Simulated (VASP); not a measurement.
# Zn23HNO23 (a cell with a defect) in VASP: notebook, part 2 of 2

VASP 6.6.1. The steps go on from the part before.

### 3 Relaxation of the atoms, PBE, collinear spin, ferromagnetic start

The input, INCAR:

```
SYSTEM = Zn23HNO23
PREC = Normal
ENCUT = 450
EDIFF = 1E-6
ISMEAR = 0
SIGMA = 0.01
LREAL = Auto
LASPH = .TRUE.
NELM = 150
ALGO = Normal
ISIF = 2
LWAVE = .FALSE.
LCHARG = .FALSE.
ISPIN = 2
MAGMOM = 0 0 0 0 0 0 0 0 0 0 0 0 0 0 0 0 0 0 0 0 0 0 0 0 0 0 0 0 0 0 0 0 0 0 0 0 0 0 0 0 0 0 0 0 0 0 0 2
LORBIT = 11
GGA = PE
IBRION = 2
NSW = 70
EDIFFG = -0.025
AMIX = 0.2
BMIX = 1E-4
AMIX_MAG = 0.8
BMIX_MAG = 1E-4
ICORELEVEL = 1
ISYM = 0
KPAR = 4
NCORE = 2
```

The input, KPOINTS:

```
regular mesh
0
Monkhorst
  2 2 2
  0 0 0
```

The input, POSCAR:

```
Zn23HNO23
1.0
    3.2865000000     -5.6923860000      5.3003900000
    3.2865020000      5.6923860000      5.3003900000
   -6.5730020000      0.0000000000      5.3003900000
Zn O N H
23 23 1 1
Direct
    0.8332755000      0.6666090000      0.9999425000
    0.1666088300      0.4999423300      0.8332758300
    0.6666088300      0.4999423300      0.3332758300
    0.9999421700      0.3332756700      0.1666091700
    0.3332755000      0.6666090000      0.4999425000
    0.6666088300      0.9999423300      0.8332758300
    0.9999421700      0.8332756700      0.6666091700
    0.3332755000      0.1666090000      0.9999425000
    0.4999421700      0.8332756700      0.1666091700
    0.8332755000      0.1666090000      0.4999425000
    0.1666088300      0.9999423300      0.3332758300
    0.8332758300      0.4999423300      0.6666088300
    0.1666091700      0.8332756700      0.9999421700
    0.4999425000      0.6666090000      0.8332755000
    0.9999425000      0.6666090000      0.3332755000
    0.3332758300      0.4999423300      0.1666088300
    0.6666091700      0.8332756700      0.4999421700
    0.9999425000      0.1666090000      0.8332755000
    0.3332758300      0.9999423300      0.6666088300
    0.6666091700      0.3332756700      0.9999421700
    0.8332758300      0.9999423300      0.1666088300
    0.1666091700      0.3332756700      0.4999421700
    0.4999425000      0.1666090000      0.3332755000
    0.6263945000      0.2930610000      0.4597275000
    0.9597278300      0.6263943300      0.7930608300
    0.7930611700      0.4597276700      0.1263941700
    0.1263945000      0.2930610000      0.9597275000
    0.4597278300      0.6263943300      0.2930608300
    0.7930611700      0.9597276700      0.6263941700
    0.1263945000      0.7930610000      0.4597275000
    0.4597278300      0.1263943300      0.7930608300
    0.6263945000      0.7930610000      0.9597275000
    0.9597278300      0.1263943300      0.2930608300
    0.2930611700      0.9597276700      0.1263941700
    0.6263941700      0.4597276700      0.7930611700
    0.9597275000      0.7930610000      0.1263945000
    0.2930608300      0.6263943300      0.9597278300
    0.7930608300      0.6263943300      0.4597278300
    0.1263941700      0.4597276700      0.2930611700
    0.4597275000      0.7930610000      0.6263945000
    0.7930608300      0.1263943300      0.9597278300
    0.1263941700      0.9597276700      0.7930611700
    0.4597275000      0.2930610000      0.1263945000
    0.6263941700      0.9597276700      0.2930611700
    0.9597275000      0.2930610000      0.6263945000
    0.2930608300      0.1263943300      0.4597278300
    0.2930611700      0.4597276700      0.6263941700
    0.4735093000      0.2208868400      0.7202127100
```

Potentials or basis: VASP PAW PBE potentials, release 64 (Zn, O, N, H).

Launch:

```sh
cat potpaw_PBE.64/Zn/POTCAR potpaw_PBE.64/O/POTCAR potpaw_PBE.64/N/POTCAR potpaw_PBE.64/H/POTCAR > POTCAR
mpirun -np 8 vasp_std > vasp.out
```

Run time: 36 min. Hardware: 8 MPI ranks of AMD EPYC 9R45 (Zen 5), shared host; peak memory 0.52 GiB.

The run converged. Its results:

```
Free energy                                           : -213.0871 eV
Energy gained by relaxing                             : 12.1 meV/atom
Ionic steps                                           : 28
Largest force after relaxing                          : 0.022 eV/Å
Net moment                                            : 2.00 μB per cell
Site moments                                          : Zn +0.01, +0.07, +0.05, +0.00; O +0.06, +0.03, +0.04, +0.01, +0.00, +0.02, +0.05; N +0.75; H +0.00 μB
Valence electrons inside the program's atomic spheres : Zn 10.78, 10.83, 10.80, 10.79, 10.84, 10.81; O 4.98, 4.99, 5.00, 5.11; N 3.55; H 0.70
```

Forces on the atoms (eV/Å):
```
Zn   0.002 -0.010 -0.009
Zn   0.003 -0.010 -0.005
Zn  -0.007  0.001  0.000
Zn   0.012  0.000  0.006
Zn   0.002 -0.006  0.004
Zn  -0.002 -0.003 -0.005
Zn  -0.003  0.011 -0.006
Zn   0.019 -0.002  0.012
Zn   0.001  0.001 -0.004
Zn   0.000 -0.006 -0.003
Zn  -0.011  0.005 -0.001
Zn   0.004  0.013  0.000
Zn  -0.001  0.004  0.010
Zn   0.001 -0.004  0.002
Zn  -0.005 -0.006 -0.005
Zn  -0.020  0.001 -0.010
Zn  -0.002 -0.012  0.002
Zn   0.011  0.000  0.000
Zn   0.003  0.005  0.006
Zn  -0.004 -0.006 -0.002
Zn  -0.002  0.001  0.004
Zn   0.016 -0.004 -0.001
Zn  -0.001  0.006 -0.001
O   -0.005  0.004  0.008
O    0.007  0.002 -0.010
O   -0.001  0.000 -0.001
O   -0.004 -0.006 -0.005
O   -0.010  0.000  0.003
O   -0.002  0.003 -0.001
O   -0.002 -0.003 -0.005
O    0.007 -0.002  0.003
O   -0.010  0.003  0.004
O   -0.004 -0.002  0.002
O   -0.002  0.005  0.010
O    0.009 -0.004 -0.006
O    0.002  0.000 -0.002
O    0.000  0.005  0.001
O    0.000  0.003 -0.010
O   -0.006  0.007  0.001
O   -0.002  0.004  0.004
O   -0.002 -0.009 -0.006
O   -0.010 -0.014 -0.001
O   -0.002  0.000 -0.005
O   -0.008  0.002 -0.002
O    0.009  0.008  0.006
O    0.004  0.003  0.004
N    0.003  0.006 -0.002
H    0.014  0.006  0.016
```

The path:
```tsv
step	energy change (eV)	largest force (eV/Å)	pressure (GPa)
1	0.0000	1.0244	-1.42
2	-0.3852	2.0999	-1.29
3	-0.3852	2.1002	-1.29
4	-0.4554	1.7069	-0.79
5	-0.4892	0.3721	-0.99
6	-0.5137	0.3158	-0.97
7	-0.5369	0.2221	-0.90
8	-0.5372	0.2165	-0.90
9	-0.5510	0.2321	-0.88
10	-0.5578	0.4679	-0.85
11	-0.5633	0.2153	-0.78
12	-0.5633	0.2131	-0.78
13	-0.5673	0.1543	-0.77
14	-0.5724	0.0972	-0.74
15	-0.5742	0.0581	-0.73
16	-0.5758	0.0863	-0.72
17	-0.5759	0.1075	-0.72
18	-0.5764	0.2684	-0.73
19	-0.5766	0.1432	-0.73
20	-0.5776	0.0896	-0.73
21	-0.5782	0.0375	-0.72
22	-0.5782	0.0457	-0.72
23	-0.5788	0.0335	-0.72
24	-0.5793	0.0344	-0.72
25	-0.5796	0.0705	-0.72
26	-0.5799	0.1056	-0.72
27	-0.5799	0.0996	-0.72
28	-0.5803	0.0223	-0.72
```

Final structure:
```
CELL_PARAMETERS angstrom
3.28650 -5.69239 5.30039
3.28650 5.69239 5.30039
-6.57300 0.00000 5.30039
ATOMIC_POSITIONS crystal
Zn 0.82942 0.66507 0.99980
Zn 0.16558 0.50193 0.83660
Zn 0.66556 0.49549 0.34056
Zn 0.99671 0.33266 0.16888
Zn 0.33908 0.66565 0.50290
Zn 0.67593 0.99673 0.83235
Zn 0.00228 0.83036 0.66366
Zn 0.32941 0.17119 0.00506
Zn 0.50038 0.83444 0.16561
Zn 0.82801 0.16863 0.49814
Zn 0.16648 0.99870 0.32841
Zn 0.82669 0.49445 0.66868
Zn 0.16464 0.83284 0.99786
Zn 0.50145 0.66091 0.83061
Zn 0.00144 0.66431 0.33304
Zn 0.33503 0.50061 0.16917
Zn 0.66970 0.83257 0.49836
Zn 0.99795 0.16762 0.83177
Zn 0.32928 0.99815 0.65961
Zn 0.66550 0.33595 0.00003
Zn 0.83226 0.99870 0.16700
Zn 0.16849 0.32935 0.50307
Zn 0.50216 0.16914 0.33684
O 0.62952 0.28985 0.45284
O 0.95966 0.62657 0.79379
O 0.79318 0.46097 0.12972
O 0.12443 0.29421 0.95979
O 0.46108 0.62858 0.29354
O 0.79612 0.95855 0.62508
O 0.12997 0.79340 0.45686
O 0.46059 0.12630 0.79188
O 0.62474 0.79598 0.95821
O 0.96066 0.12416 0.29123
O 0.29375 0.96022 0.12091
O 0.63132 0.46396 0.80239
O 0.95931 0.79167 0.12586
O 0.29274 0.62642 0.96176
O 0.79558 0.62606 0.46078
O 0.12734 0.45666 0.29288
O 0.46244 0.79707 0.62669
O 0.79285 0.12681 0.96085
O 0.12689 0.96091 0.79154
O 0.45861 0.29299 0.12687
O 0.62561 0.95881 0.29266
O 0.95823 0.28961 0.62442
O 0.29153 0.12427 0.45552
N 0.26849 0.47370 0.62161
H 0.48754 0.22652 0.72998
```

Levels at points of the mesh, in eV from the valence-band top:
Spin up:
| k point | band 208 | band 209 | band 210 | band 211 | band 212 | band 213 | band 214 | band 215 |
| --- | --- | --- | --- | --- | --- | --- | --- | --- |
| (0.25, 0.25, 0.25) | -0.38 | -0.28 | -0.10 | -0.06 | 2.01 | 3.79 | 3.87 | 3.96 |
Spin down:
```
           k point  band 206  band 207  band 208  band 209  band 210  band 211  band 212  band 213
(0.25, 0.25, 0.25)     -0.30     -0.20     -0.15     -0.06      0.13      1.19      2.06      3.83
```

Caveat: the cutoff is under 1.25 times the usual one of these potentials, so pressure, stress and relaxed cells hold a basis-set (Pulay) error.
